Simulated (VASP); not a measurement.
# BaZn (Pm-3m) in VASP: single point with r2SCAN

Aim: the single point of BaZn with r2SCAN.

Everything below comes from runs of VASP 6.6.1. Logs are shortened: lines on timing, memory, paths and dates and some standing lists are left out, and cuts for length are marked.

### 1 Starting point

Symmetry: Pm-3m, No. 221, cubic system. Conventional cell: a = 4.079 Å, b = 4.079 Å, c = 4.079 Å, α = 90.00°, β = 90.00°, γ = 90.00°. Ba (site symmetry m-3m) is surrounded by 8 Zn at 3.53 Å. Around Zn (site symmetry m-3m) lie 8 Ba at 3.53 Å.

The cell comes from a database or a generator and needn't be the stable form of this composition.

### 2 Single point, r2SCAN

POSCAR reads:

```
BaZn
1.0
    4.0785133400      0.0000000000      0.0000000000
    0.0000000000      4.0785133400      0.0000000000
    0.0000000000      0.0000000000      4.0785133400
Ba Zn
1 1
Direct
    0.0000000000      0.0000000000      0.0000000000
    0.5000000000      0.5000000000      0.5000000000
```

INCAR.step1 reads:

```
ALGO = Normal
EDIFF = 1E-4
ENCUT = 520
GGA = PE
ISMEAR = 0
LASPH = T
LCHARG = F
LREAL = F
LWAVE = T
NBANDS = 18
NELM = 100
PREC = Accurate
SIGMA = 0.15
```

INCAR.step2 reads:

```
ALGO = Normal
EDIFF = 1E-6
ENCUT = 520
ISIF = 2
ISMEAR = 0
ISTART = 1
LASPH = T
LCHARG = F
LMIXTAU = T
LREAL = F
LWAVE = F
METAGGA = R2SCAN
NBANDS = 18
NELM = 100
PREC = Accurate
SIGMA = 0.15
```

KPOINTS reads:

```
k-points
0
Gamma
  12 12 12
```

Potentials or basis: VASP PAW PBE potentials, release 64 (Ba_sv, Zn).

The run is started by

```bash
$ cat potpaw_PBE.64/Ba_sv/POTCAR potpaw_PBE.64/Zn/POTCAR > POTCAR
$ cp INCAR.step1 INCAR
$ mpirun -np 1 vasp_std > vasp.out
$ cp INCAR.step2 INCAR
$ mpirun -np 1 vasp_std > vasp.out
```

OUTCAR:

```text
EDIFF = 1E-6
   ENCUT = 520
   ISIF = 2
   ISMEAR = 0
   ISTART = 1
   LASPH = T
   LREAL = F
   METAGGA = R2SCAN
   NELM = 100
   PREC = Accurate

 ion  position               nearest neighbor table
   1  0.000  0.000  0.000-   2 3.53   2 3.53   2 3.53   2 3.53   2 3.53   2 3.53   2 3.53   2 3.53

   2  0.500  0.500  0.500-   1 3.53   1 3.53   1 3.53   1 3.53   1 3.53   1 3.53   1 3.53   1 3.53

  LATTYP: Found a simple cubic cell.
 ALAT       =     4.0785133400

  Lattice vectors:

 A1 = (   4.0785133400,   0.0000000000,   0.0000000000)
 A2 = (   0.0000000000,   4.0785133400,   0.0000000000)
 A3 = (   0.0000000000,   0.0000000000,   4.0785133400)

Analysis of symmetry for initial positions (statically):
=====================================================================
 Subroutine PRICEL returns:
 Original cell was already a primitive cell.

 Routine SETGRP: Setting up the symmetry group for a
 simple cubic supercell.

 Subroutine GETGRP returns: Found 48 space group operations
 (whereof 48 operations were pure point group operations)
 out of a pool of 48 trial point group operations.

The static configuration has the point symmetry O_h .

Analysis of symmetry for dynamics (positions and initial velocities):
=====================================================================
 Subroutine PRICEL returns:
 Original cell was already a primitive cell.

 Routine SETGRP: Setting up the symmetry group for a
 simple cubic supercell.

 Subroutine GETGRP returns: Found 48 space group operations
 (whereof 48 operations were pure point group operations)
 out of a pool of 48 trial point group operations.

The dynamic configuration has the point symmetry O_h .

 Subroutine INISYM returns: Found 48 space group operations
 (whereof 48 operations are pure point group operations),
 and found     1 'primitive' translations

----------------------------------------------------------------------------------------

                                     Primitive cell

  volume of cell :      67.8431

  direct lattice vectors                    reciprocal lattice vectors
     4.078513340  0.000000000  0.000000000     0.245187380  0.000000000  0.000000000
     0.000000000  4.078513340  0.000000000     0.000000000  0.245187380  0.000000000
     0.000000000  0.000000000  4.078513340     0.000000000  0.000000000  0.245187380

  length of vectors
     4.078513340  4.078513340  4.078513340     0.245187380  0.245187380  0.245187380

  position of ions in fractional coordinates (direct lattice)
     0.000000000  0.000000000  0.000000000
     0.500000000  0.500000000  0.500000000

  ion indices of the primitive-cell ions
   primitive index   ion index
                 1           1
                 2           2

----------------------------------------------------------------------------------------

 KPOINTS: k-points

Automatic generation of k-mesh.
 Grid dimensions read from file:
 generate k-points for:   12   12   12

 Generating k-lattice:

  Cartesian coordinates                     Fractional coordinates (reciprocal lattice)
     0.020432282  0.000000000  0.000000000     0.083333333  0.000000000  0.000000000
     0.000000000  0.020432282  0.000000000     0.000000000  0.083333333  0.000000000
     0.000000000  0.000000000  0.020432282     0.000000000  0.000000000  0.083333333

  Length of vectors
     0.020432282  0.020432282  0.020432282

  Shift w.r.t. Gamma in fractional coordinates (k-lattice)
     0.000000000  0.000000000  0.000000000

 Subroutine IBZKPT returns following result:
 ===========================================

 Found     84 irreducible k-points:

 Following reciprocal coordinates:
            Coordinates               Weight
  0.000000  0.000000  0.000000      1.000000
  0.083333  0.000000  0.000000      6.000000
  0.166667  0.000000  0.000000      6.000000
  0.250000  0.000000  0.000000      6.000000
  0.333333  0.000000  0.000000      6.000000
  0.416667  0.000000  0.000000      6.000000
[... 16 lines left out ...]
  0.333333  0.333333  0.000000     12.000000
  0.416667  0.333333  0.000000     24.000000
 [... further k-points ...]
   k-points           NKPTS =     84   k-points in BZ     NKDIM =     84   number of bands    NBANDS=     18
   number of dos      NEDOS =    301   number of ions     NIONS =      2
   total plane-waves  NPLWV =  27000
   dimension x,y,z NGX =    30 NGY =   30 NGZ =   30
   dimension x,y,z NGXF=    60 NGYF=   60 NGZF=   60
   ions per type =               1   1
   NGX,Y,Z   is equivalent  to a cutoff of  12.23, 12.23, 12.23 a.u.
   NGXF,Y,Z  is equivalent  to a cutoff of  24.46, 24.46, 24.46 a.u.
 SYSTEM =  unknown system
   PREC   = accura    normal or accurate (medium, high low for compatibility)
   ISTART =      1    job   : 0-new  1-cont  2-samecut
   ICHARG =      0    charge: 1-file 2-atom 10-const
   ISPIN  =      1    spin polarized calculation?
   LNONCOLLINEAR =      F non collinear calculations
   LSORBIT =      F    spin-orbit coupling
   LASPH  =      T    aspherical Exc in radial PAW
   ENCUT  =  520.0 eV  38.22 Ry    6.18 a.u.   7.58  7.58  7.58*2*pi/ulx,y,z
   NELM   =    100;   NELMIN=  2; NELMDL=  0     # of ELM steps
   EDIFF  = 0.1E-05   stopping-criterion for ELM
   LREAL  =      F    real-space projection
   EDIFFG = 0.1E-04   stopping-criterion for IOM
   NSW    =      0    number of steps for IOM
   IBRION =     -1    ionic relax: 0-MD 1-quasi-New 2-CG
   NFREE  =      0    steps in history (QN), initial steepest desc. (CG)
   ISIF   =      2    stress and relaxation
   ISYM   =      2    0-nonsym 1-usesym 2-fastsym
   POTIM  = 0.5000    time-step for ionic-motion
   TEBEG  =    0.0;   TEEND  =   0.0 temperature during run
   PSTRESS=    0.0 pullay stress
   NELECT =      22.0000    total number of electrons
   NUPDOWN=      -1.0000    fix difference up-down
   EMIN   =  10.00;   EMAX   =-10.00  energy-range for DOS
   EFERMI =   0.00;   METHOD = LEGACY
   ISMEAR =     0;   SIGMA  =   0.15  broadening in eV -4-tet -1-fermi 0-gaus
   EFERMI_NEDOS =   21; number of points for ismear=-14 and -15
   IALGO  =     38    algorithm
   IMIX   =      4    mixing-type and parameters
     AMIX     =   0.40;   BMIX     =  1.00
     AMIX_MAG =   1.60;   BMIX_MAG =  1.00
  volume/ion in A,a.u.               =      33.92       228.91
  Fermi-wavevector in a.u.,A,eV,Ry     =   1.124727  2.125426 17.211521  1.265011
  Thomas-Fermi vector in A             =   2.261400
   LORBIT       =      0    0 simple, 1 ext, 2 COOP (PROOUT), +10 PAW based schemes
   METAGGA = R2SCAN    functional components
   LHFCALC =     F    Hartree Fock is set to
   AEXX    =    0.0000 exact exchange contribution
   IVDW    =     0    specifies the selected vdW correction
   LEPSILON=     F    determine dielectric tensor
   LRPA    =     F    only Hartree local field effects (RPA)
 non-spin polarized calculation
 Gauss-broadening in eV      SIGMA  =   0.15
  energy-cutoff  :      520.00
  volume of cell :       67.84
 maximum number of plane-waves:      1856
   NGX = 15   NGY = 15   NGZ = 15

 number of electron      21.9999997 magnetization

 Free energy of the ion-electron system (eV)
  ---------------------------------------------------
  ext. energy  EPLUGINS =         0.00000000
  ---------------------------------------------------
  free energy    TOTEN  =       -35.62723253 eV

  energy without entropy =      -35.60942616  energy(sigma->0) =      -35.61832935

 E-fermi :   2.2089     XC(G=0):  -9.4324

 val. band max:        2.1941964431   @ k =   0.2500   0.0000   0.0000
 cond. band min:       2.2108667858   @ k =   0.4167   0.4167   0.4167
 fundamental gap:      0.0166703428
 Fermi energy:         2.2089053334

 k-point     1 :       0.0000    0.0000    0.0000
  band No.  band energies     occupation
      1     -27.1489      2.00000
      2     -11.7114      2.00000
      3     -11.7114      2.00000
      4     -11.7114      2.00000
      5      -5.1241      2.00000
      6      -5.1241      2.00000
[... 10 lines left out ...]
     17       7.4617      0.00000
     18       7.4617      0.00000

 k-point     2 :       0.0833    0.0000    0.0000
  band No.  band energies     occupation
      1     -27.1459      2.00000
      2     -11.7586      2.00000
      3     -11.7076      2.00000
      4     -11.7076      2.00000
      5      -5.1229      2.00000
      6      -5.1175      2.00000
[... 10 lines left out ...]
     17       7.8149      0.00000
     18       7.8149      0.00000

 k-point     3 :       0.1667    0.0000    0.0000
  band No.  band energies     occupation
      1     -27.1375      2.00000
      2     -11.8839      2.00000
      3     -11.6970      2.00000
      4     -11.6970      2.00000
      5      -5.1196      2.00000
      6      -5.0999      2.00000
[... 10 lines left out ...]
     17       8.4587      0.00000
     18       8.4587      0.00000

 k-point     4 :       0.2500    0.0000    0.0000
  band No.  band energies     occupation
      1     -27.1261      2.00000
      2     -12.0474      2.00000
      3     -11.6825      2.00000
      4     -11.6825      2.00000
      5      -5.1151      2.00000
      6      -5.0762      2.00000
[... 375 lines left out ...]
      4     -11.6219      2.00000
      5      -5.0903      2.00000
      6      -5.0825      2.00000
[... 10 lines left out ...]
     17       8.6188      0.00000
     18       9.3095      0.00000

 k-point    23 :       0.3333    0.3333    0.0000
  band No.  band energies     occupation
      1     -27.0816      2.00000
      2     -12.1311      2.00000
      3     -12.0980      2.00000
      4     -11.6217      2.00000
      5      -5.0917      2.00000
      6      -5.0849      2.00000
[... 10 lines left out ...]
     17       7.8055      0.00000
     18       9.1610      0.00000

 k-point    24 :       0.4167    0.3333    0.0000
  band No.  band energies     occupation
      1     -27.0735      2.00000
      2     -12.2164      2.00000
      3     -12.0917      2.00000
      4     -11.6103      2.00000
      5      -5.0955      2.00000
      6      -5.0879      2.00000
[... 10 lines left out ...]
     17       8.1287      0.00000
     18       8.6332      0.00000

 [... further k-points ...]
[... 5 lines left out ...]
  --------------------------------------------------------------------------------------
  -------------------------------------------------------------------------------------
  Total        0.1496570      0.1496570      0.1496570      0.0000000      0.0000000     -0.0000000
  in kB        3.5342886      3.5342886      3.5342886      0.0000000      0.0000000     -0.0000000
  external PRESSURE =       3.5342886 kB  Pullay stress =       0.0000000 kB

 VOLUME and BASIS-vectors are now :
 -----------------------------------------------------------------------------
  energy-cutoff  :      520.00
  volume of cell :       67.84
      direct lattice vectors                 reciprocal lattice vectors
     4.078513340  0.000000000  0.000000000     0.245187380  0.000000000  0.000000000
     0.000000000  4.078513340  0.000000000     0.000000000  0.245187380  0.000000000
     0.000000000  0.000000000  4.078513340     0.000000000  0.000000000  0.245187380

 POSITION                                       TOTAL-FORCE (eV/Angst)
 -----------------------------------------------------------------------------------
      0.00000      0.00000      0.00000         0.000000      0.000000      0.000000
      2.03926      2.03926      2.03926         0.000000      0.000000      0.000000
 -----------------------------------------------------------------------------------
    total drift:                                0.000000      0.000000      0.000000

  FREE ENERGIE OF THE ION-ELECTRON SYSTEM (eV)
  ---------------------------------------------------
  free  energy   TOTEN  =       -35.6272325314 eV

  energy  without entropy=      -35.6094261631  energy(sigma->0) =      -35.61832935
```

Run time: 4.1 min. Hardware: 1 thread of Intel Xeon Platinum 8488C (Sapphire Rapids), shared host; peak memory 0.25 GiB.

What came out:

| Property | Result |
| --- | --- |
| Free energy | -35.6272 eV |
| Pressure | 0.4 GPa |
| Band gap on the k mesh | none (metal or under the smearing width) |

Caveat: the PAW data sets were made with another functional, which shifts forces and pressure a little.
